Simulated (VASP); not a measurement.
## ZrPbO3: single point with PBE

ZrPbO3:

```
Zr Pb O
1.0
     4.22481    0.26405    0.26405
     0.26405    4.22481    0.26405
     0.26405    0.26405    4.22481
Zr Pb O
1 1 3
Cartesian
  0.0000 0.0000 0.0000
  2.3765 2.3765 2.3765
  2.1124 0.1320 0.1320
  0.1320 0.1320 2.1124
  0.1320 2.1124 0.1320
```

The cell comes from a database or a generator and needn't be the stable form of this composition.

- Program: VASP 6.6.1
- Task: single point
- Functional: PBE
- Potentials or basis: VASP PAW PBE potentials, release 64 (Zr_sv, Pb_d, O)
- Cutoff: 520 eV
- k mesh: 8 × 8 × 8
- Occupations: gaussian, width 0.05 eV
- Spin: no spin polarisation

```
Pressure               : -2.4 GPa
Band gap on the k mesh : 1.52 eV, indirect (least direct gap 1.76 eV)
```

Stress tensor (GPa, compression positive):
```
-2.38 -7.61 -7.61
-7.61 -2.38 -7.61
-7.61 -7.61 -2.38
```

Levels at points of the mesh, in eV from the valence-band top:
```
           k point  band 18  band 19  band 20  band 21  band 22  band 23  band 24  band 25  band 26  band 27
(0.00, 0.00, 0.00)    -1.34    -0.97    -0.79    -0.28    -0.28     2.98     2.98     3.62     4.93     6.52
(0.50, 0.00, 0.00)    -1.60    -1.34    -1.03    -0.27    -0.24     1.52     3.25     4.64     4.79     5.92
(0.50, 0.50, 0.00)    -2.27    -1.96    -1.39    -1.12    -0.04     3.41     4.05     4.57     4.88     5.17
(0.50, 0.50, 0.50)    -3.92    -3.87    -0.30     0.00     0.00     4.34     5.89     5.89     6.15     6.15
```

It took 2.9 min on 1 thread of AMD EPYC 9R45 96-Core Processor (Zen 5) (shared host), peak memory 0.25 GiB.

A hybrid or GW would open this gap; PBE tends to underestimate it.
